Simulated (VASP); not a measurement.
# PIr2 (Fm-3m) in VASP: single point with r2SCAN+D3(BJ)

Aim: the single point of PIr2 with r2SCAN+D3(BJ).

Program: VASP 6.6.1. These are calculated values, not measurements. Logs are shortened: lines on timing, memory, paths and dates and some standing lists are left out, and cuts for length are marked.

**1. The cell of the first run**

It takes space group Fm-3m (No. 225, cubic). The conventional cell has a = 5.492 Å, b = 5.492 Å, c = 5.492 Å, α = 90.00°, β = 90.00°, γ = 90.00°. Within 3.1 Å of P (site symmetry m-3m) lie 8 Ir at 2.38 Å. Ir (site symmetry -43m) has 4 P at 2.38 Å and 6 Ir at 2.75 Å within 3.1 Å.

**2. Single point, r2SCAN+D3(BJ)**

File POSCAR:

```
PIr2
1.0
    0.0000000000      2.7458262092      2.7458262092
    2.7458262092      0.0000000000      2.7458262092
    2.7458262092      2.7458262092      0.0000000000
P Ir
1 2
Direct
    0.0000000000      0.0000000000      0.0000000000
    0.2500000000      0.2500000000      0.2500000000
    0.7500000000      0.7500000000      0.7500000000
```

File INCAR.step1:

```
SYSTEM = PIr2
PREC     = Accurate       ! precision mode
ENCUT    = 550            ! plane-wave cutoff, eV
ISMEAR   = 0              ! smearing method
SIGMA    = 0.1            ! smearing width, eV
LREAL    = .False.        ! projectors in reciprocal space
LASPH    = .True.         ! aspherical terms in the spheres
NELM     = 120            ! most SCF steps
NBANDS   = 18             ! bands
GGA      = PE             ! functional
ALGO     = Normal         ! electronic algorithm
EDIFF    = 1E-5           ! SCF threshold, eV
LWAVE    = .True.         ! write WAVECAR
LCHARG   = .False.        ! write CHGCAR
GGA_COMPAT= .False.
```

File INCAR.step2:

```
SYSTEM = PIr2
PREC     = Accurate       ! precision mode
ENCUT    = 550            ! plane-wave cutoff, eV
EDIFF    = 1E-6           ! SCF threshold, eV
ISMEAR   = 0              ! smearing method
SIGMA    = 0.1            ! smearing width, eV
LREAL    = .False.        ! projectors in reciprocal space
LASPH    = .True.         ! aspherical terms in the spheres
NELM     = 120            ! most SCF steps
ALGO     = Normal         ! electronic algorithm
ISIF     = 2              ! what is computed and relaxed
LWAVE    = .False.        ! write WAVECAR
LCHARG   = .False.        ! write CHGCAR
METAGGA  = R2SCAN         ! meta-GGA
LMIXTAU  = .True.       
IVDW     = 12             ! dispersion correction
VDW_S6   = 1.0          
VDW_S8   = 0.78981345   
VDW_A1   = 0.49484001   
VDW_A2   = 5.73083694   
NBANDS   = 18             ! bands
ISTART   = 1            
GGA_COMPAT= .False.
```

File KPOINTS:

```
Automatic mesh
0
Gamma
  14 14 14
  0 0 0
```

Potentials or basis: VASP PAW PBE potentials, release 64 (P, Ir).

The run is started by

```console
$ cat potpaw_PBE.64/P/POTCAR potpaw_PBE.64/Ir/POTCAR > POTCAR
$ cp INCAR.step1 INCAR
$ mpirun -np 1 vasp_std > vasp.out
$ cp INCAR.step2 INCAR
$ mpirun -np 1 vasp_std > vasp.out
```

OUTCAR:

```text
SYSTEM = PIr2
   PREC = Accurate
   ENCUT = 550
   EDIFF = 1E-6
   ISMEAR = 0
   LREAL = .False.
   LASPH = .True.
   NELM = 120
   ISIF = 2
   METAGGA = R2SCAN
   IVDW = 12
   ISTART = 1
 IVDW          = 12

 ion  position               nearest neighbor table
   1  0.000  0.000  0.000-   3 2.38   3 2.38   3 2.38   2 2.38   3 2.38   2 2.38   2 2.38   2 2.38

   2  0.250  0.250  0.250-   1 2.38   1 2.38   1 2.38   1 2.38   3 2.75   3 2.75   3 2.75   3 2.75
                             3 2.75   3 2.75
   3  0.750  0.750  0.750-   1 2.38   1 2.38   1 2.38   1 2.38   2 2.75   2 2.75   2 2.75   2 2.75
                             2 2.75   2 2.75

  LATTYP: Found a face centered cubic cell.
 ALAT       =     5.4916524184

  Lattice vectors:

 A1 = (   0.0000000000,   2.7458262092,   2.7458262092)
 A2 = (   2.7458262092,   0.0000000000,   2.7458262092)
 A3 = (   2.7458262092,   2.7458262092,   0.0000000000)

Analysis of symmetry for initial positions (statically):
=====================================================================
 Subroutine PRICEL returns:
 Original cell was already a primitive cell.

 Routine SETGRP: Setting up the symmetry group for a
 face centered cubic supercell.

 Subroutine GETGRP returns: Found 48 space group operations
 (whereof 48 operations were pure point group operations)
 out of a pool of 48 trial point group operations.

The static configuration has the point symmetry O_h .

Analysis of symmetry for dynamics (positions and initial velocities):
=====================================================================
 Subroutine PRICEL returns:
 Original cell was already a primitive cell.

 Routine SETGRP: Setting up the symmetry group for a
 face centered cubic supercell.

 Subroutine GETGRP returns: Found 48 space group operations
 (whereof 48 operations were pure point group operations)
 out of a pool of 48 trial point group operations.

The dynamic configuration has the point symmetry O_h .

 Subroutine INISYM returns: Found 48 space group operations
 (whereof 48 operations are pure point group operations),
 and found     1 'primitive' translations

----------------------------------------------------------------------------------------

                                     Primitive cell

  volume of cell :      41.4047

  direct lattice vectors                    reciprocal lattice vectors
     0.000000000  2.745826209  2.745826209    -0.182094554  0.182094554  0.182094554
     2.745826209  0.000000000  2.745826209     0.182094554 -0.182094554  0.182094554
     2.745826209  2.745826209  0.000000000     0.182094554  0.182094554 -0.182094554

  length of vectors
     3.883184665  3.883184665  3.883184665     0.315397020  0.315397020  0.315397020

  position of ions in fractional coordinates (direct lattice)
     0.000000000  0.000000000  0.000000000
     0.250000000  0.250000000  0.250000000
     0.750000000  0.750000000  0.750000000

  ion indices of the primitive-cell ions
   primitive index   ion index
                 1           1
                 2           2
                 3           3

----------------------------------------------------------------------------------------

 KPOINTS: Automatic mesh

Automatic generation of k-mesh.
 Grid dimensions read from file:
 generate k-points for:   14   14   14

 Generating k-lattice:

  Cartesian coordinates                     Fractional coordinates (reciprocal lattice)
    -0.013006754  0.013006754  0.013006754     0.071428571  0.000000000  0.000000000
     0.013006754 -0.013006754  0.013006754     0.000000000  0.071428571  0.000000000
     0.013006754  0.013006754 -0.013006754     0.000000000  0.000000000  0.071428571

  Length of vectors
     0.022528359  0.022528359  0.022528359

  Shift w.r.t. Gamma in fractional coordinates (k-lattice)
     0.000000000  0.000000000  0.000000000

 Subroutine IBZKPT returns following result:
 ===========================================

 Found    104 irreducible k-points:

 Following reciprocal coordinates:
            Coordinates               Weight
  0.000000  0.000000  0.000000      1.000000
  0.071429  0.000000  0.000000      8.000000
  0.142857  0.000000  0.000000      8.000000
  0.214286  0.000000  0.000000      8.000000
  0.285714  0.000000  0.000000      8.000000
  0.357143  0.000000  0.000000      8.000000
[... 16 lines left out ...]
  0.214286  0.142857  0.000000     24.000000
  0.285714  0.142857  0.000000     24.000000
 [... further k-points ...]
   k-points           NKPTS =    104   k-points in BZ     NKDIM =    104   number of bands    NBANDS=     18
   number of dos      NEDOS =    301   number of ions     NIONS =      3
   total plane-waves  NPLWV =  27000
   dimension x,y,z NGX =    30 NGY =   30 NGZ =   30
   dimension x,y,z NGXF=    60 NGYF=   60 NGZF=   60
   ions per type =               1   2
   NGX,Y,Z   is equivalent  to a cutoff of  12.84, 12.84, 12.84 a.u.
   NGXF,Y,Z  is equivalent  to a cutoff of  25.69, 25.69, 25.69 a.u.
 SYSTEM =  PIr2
   PREC   = accura    normal or accurate (medium, high low for compatibility)
   ISTART =      1    job   : 0-new  1-cont  2-samecut
   ICHARG =      0    charge: 1-file 2-atom 10-const
   ISPIN  =      1    spin polarized calculation?
   LNONCOLLINEAR =      F non collinear calculations
   LSORBIT =      F    spin-orbit coupling
   LASPH  =      T    aspherical Exc in radial PAW
   ENCUT  =  550.0 eV  40.42 Ry    6.36 a.u.   7.43  7.43  7.43*2*pi/ulx,y,z
   NELM   =    120;   NELMIN=  2; NELMDL=  0     # of ELM steps
   EDIFF  = 0.1E-05   stopping-criterion for ELM
   LREAL  =      F    real-space projection
   EDIFFG = 0.1E-04   stopping-criterion for IOM
   NSW    =      0    number of steps for IOM
   IBRION =     -1    ionic relax: 0-MD 1-quasi-New 2-CG
   NFREE  =      0    steps in history (QN), initial steepest desc. (CG)
   ISIF   =      2    stress and relaxation
   ISYM   =      2    0-nonsym 1-usesym 2-fastsym
   POTIM  = 0.5000    time-step for ionic-motion
   TEBEG  =    0.0;   TEEND  =   0.0 temperature during run
   PSTRESS=    0.0 pullay stress
   NELECT =      23.0000    total number of electrons
   NUPDOWN=      -1.0000    fix difference up-down
   EMIN   =  10.00;   EMAX   =-10.00  energy-range for DOS
   EFERMI =   0.00;   METHOD = LEGACY
   ISMEAR =     0;   SIGMA  =   0.10  broadening in eV -4-tet -1-fermi 0-gaus
   EFERMI_NEDOS =   21; number of points for ismear=-14 and -15
   IALGO  =     38    algorithm
   IMIX   =      4    mixing-type and parameters
     AMIX     =   0.40;   BMIX     =  1.00
     AMIX_MAG =   1.60;   BMIX_MAG =  1.00
  volume/ion in A,a.u.               =      13.80        93.14
  Fermi-wavevector in a.u.,A,eV,Ry     =   1.345760  2.543118 24.641116  1.811071
  Thomas-Fermi vector in A             =   2.473647
   LORBIT       =      0    0 simple, 1 ext, 2 COOP (PROOUT), +10 PAW based schemes
   METAGGA = R2SCAN    functional components
   LHFCALC =     F    Hartree Fock is set to
   AEXX    =    0.0000 exact exchange contribution
   IVDW    =    12    specifies the selected vdW correction
   LEPSILON=     F    determine dielectric tensor
   LRPA    =     F    only Hartree local field effects (RPA)
 non-spin polarized calculation
 Gauss-broadening in eV      SIGMA  =   0.10
  energy-cutoff  :      550.00
  volume of cell :       41.40
 maximum number of plane-waves:      1243
 NGX is ok and might be reduce to    30
   NGX = 15   NGY = 15   NGZ = 15

 number of electron      23.0000002 magnetization

 Free energy of the ion-electron system (eV)
  ---------------------------------------------------
  ext. energy  EPLUGINS =         0.00000000
  ---------------------------------------------------
  free energy    TOTEN  =      -115.07794187 eV

  energy without entropy =     -115.07500773  energy(sigma->0) =     -115.07647480

 E-fermi :  10.2045     XC(G=0): -14.1771

 val. band max:       10.1988275003   @ k =   0.5000   0.3571   0.1429
 cond. band min:      10.2522379655   @ k =  -0.1429   0.0714   0.0000
 fundamental gap:      0.0534104652
 Fermi energy:        10.2044664772

 k-point     1 :       0.0000    0.0000    0.0000
  band No.  band energies     occupation
      1      -5.2145      2.00000
      2       1.9460      2.00000
      3       1.9460      2.00000
      4       1.9460      2.00000
      5       3.8125      2.00000
      6       3.8125      2.00000
[... 10 lines left out ...]
     17      15.4795      0.00000
     18      15.4795      0.00000

 k-point     2 :       0.0714    0.0000    0.0000
  band No.  band energies     occupation
      1      -5.1448      2.00000
      2       1.9234      2.00000
      3       1.9934      2.00000
      4       1.9934      2.00000
      5       3.8746      2.00000
      6       3.8746      2.00000
[... 10 lines left out ...]
     17      15.9216      0.00000
     18      15.9216      0.00000

 k-point     3 :       0.1429    0.0000    0.0000
  band No.  band energies     occupation
      1      -4.9434      2.00000
      2       1.8702      2.00000
      3       2.1318      2.00000
      4       2.1318      2.00000
      5       4.0598      2.00000
      6       4.0598      2.00000
[... 10 lines left out ...]
     17      16.7424      0.00000
     18      16.7424      0.00000

 k-point     4 :       0.2143    0.0000    0.0000
  band No.  band energies     occupation
      1      -4.6349      2.00000
      2       1.8194      2.00000
      3       2.3493      2.00000
      4       2.3493      2.00000
      5       4.3652      2.00000
      6       4.3652      2.00000
[... 10 lines left out ...]
     17      17.5855      0.00000
     18      17.5855      0.00000

 k-point     5 :       0.2857    0.0000    0.0000
  band No.  band energies     occupation
      1      -4.2638      2.00000
      2       1.8026      2.00000
      3       2.6224      2.00000
      4       2.6224      2.00000
      5       4.7829      2.00000
      6       4.7829      2.00000
[... 10 lines left out ...]
     17      18.2579      0.00000
     18      18.2579      0.00000

 k-point     6 :       0.3571    0.0000    0.0000
  band No.  band energies     occupation
      1      -3.8979      2.00000
      2       1.8317      2.00000
      3       2.9101      2.00000
      4       2.9101      2.00000
      5       5.2948      2.00000
      6       5.2948      2.00000
[... 307 lines left out ...]
 k-point    21 :      -0.0714    0.0714    0.0000
  band No.  band energies     occupation
      1      -5.0315      2.00000
      2       1.8562      2.00000
      3       2.0351      2.00000
      4       2.1445      2.00000
      5       3.9357      2.00000
      6       4.0161      2.00000
[... 10 lines left out ...]
     17      16.0431      0.00000
     18      16.6689      0.00000

 k-point    22 :       0.1429    0.1429    0.0000
  band No.  band energies     occupation
      1      -4.8575      2.00000
      2       1.5754      2.00000
      3       2.3467      2.00000
      4       2.3467      2.00000
      5       3.9737      2.00000
      6       4.2578      2.00000
[... 10 lines left out ...]
     17      16.9256      0.00000
     18      16.9256      0.00000

 k-point    23 :       0.2143    0.1429    0.0000
  band No.  band energies     occupation
      1      -4.6330      2.00000
      2       1.4529      2.00000
      3       2.5524      2.00000
      4       2.5755      2.00000
      5       4.1133      2.00000
      6       4.5049      2.00000
[... 10 lines left out ...]
     17      17.5289      0.00000
     18      17.5457      0.00000

 k-point    24 :       0.2857    0.1429    0.0000
  band No.  band energies     occupation
      1      -4.3217      2.00000
      2       1.4149      2.00000
      3       2.7659      2.00000
      4       2.8499      2.00000
      5       4.3808      2.00000
      6       4.8328      2.00000
[... 10 lines left out ...]
     17      18.1612      0.00000
     18      18.1628      0.00000

 [... further k-points ...]

------------------------ aborting loop because EDIFF is reached ----------------------------------------

 Edisp (eV)   -0.94453

 E8    (eV) :    -0.3273

  FORCE on cell =-STRESS in cart. coord.  units (eV):
  Direction    XX          YY          ZZ          XY          YZ          ZX
  --------------------------------------------------------------------------------------
  -------------------------------------------------------------------------------------
  Total       2.09344     2.09344     2.09344     0.00000     0.00000     0.00000
  in kB      81.00701    81.00701    81.00701     0.00000     0.00000     0.00000
  external pressure =       81.01 kB  Pullay stress =        0.00 kB

 VOLUME and BASIS-vectors are now :
 -----------------------------------------------------------------------------
  energy-cutoff  :      550.00
  volume of cell :       41.40
      direct lattice vectors                 reciprocal lattice vectors
     0.000000000  2.745826209  2.745826209    -0.182094554  0.182094554  0.182094554
     2.745826209  0.000000000  2.745826209     0.182094554 -0.182094554  0.182094554
     2.745826209  2.745826209  0.000000000     0.182094554  0.182094554 -0.182094554

 POSITION                                       TOTAL-FORCE (eV/Angst)
 -----------------------------------------------------------------------------------
      0.00000      0.00000      0.00000        -0.000000     -0.000000      0.000000
      1.37291      1.37291      1.37291         0.000000      0.000000      0.000000
      4.11874      4.11874      4.11874        -0.000000     -0.000000     -0.000000
 -----------------------------------------------------------------------------------
    total drift:                               -0.000000      0.000000      0.000000

  FREE ENERGIE OF THE ION-ELECTRON SYSTEM (eV)
  ---------------------------------------------------
  free  energy   TOTEN  =      -116.0224696452 eV

  energy  without entropy=     -116.0195355090  energy(sigma->0) =     -116.02100258
```

Wall time 6.1 min (1 thread of Intel Xeon 8481C, shared host); peak memory 0.24 GiB.

What came out:

- Free energy: -116.0225 eV
- Pressure: 8.1 GPa
- Band gap on the k mesh: zero (an odd number of electrons rules out a gap without spin polarisation)
- Dispersion energy per atom: -0.315 eV

Levels at points of the mesh, in eV from the Fermi level:
```csv
k point,band 10,band 11,band 12,band 13,band 14,band 15
"(0.00, 0.00, 0.00)",0.90,1.81,1.81,4.79,4.79,4.79
"(0.50, 0.00, 0.00)",-2.80,-2.80,-2.71,4.32,4.75,4.75
"(0.50, 0.50, 0.00)",-0.96,-0.96,-0.15,1.65,1.94,5.93
```

Caveat: the cell stands under pressure; the PAW data sets were made with another functional, which shifts forces and pressure a little; spin-orbit coupling is left out, which moves the levels of the heavy elements.

The gap in the log of VASP goes by the Fermi energy; the results here count the filled bands.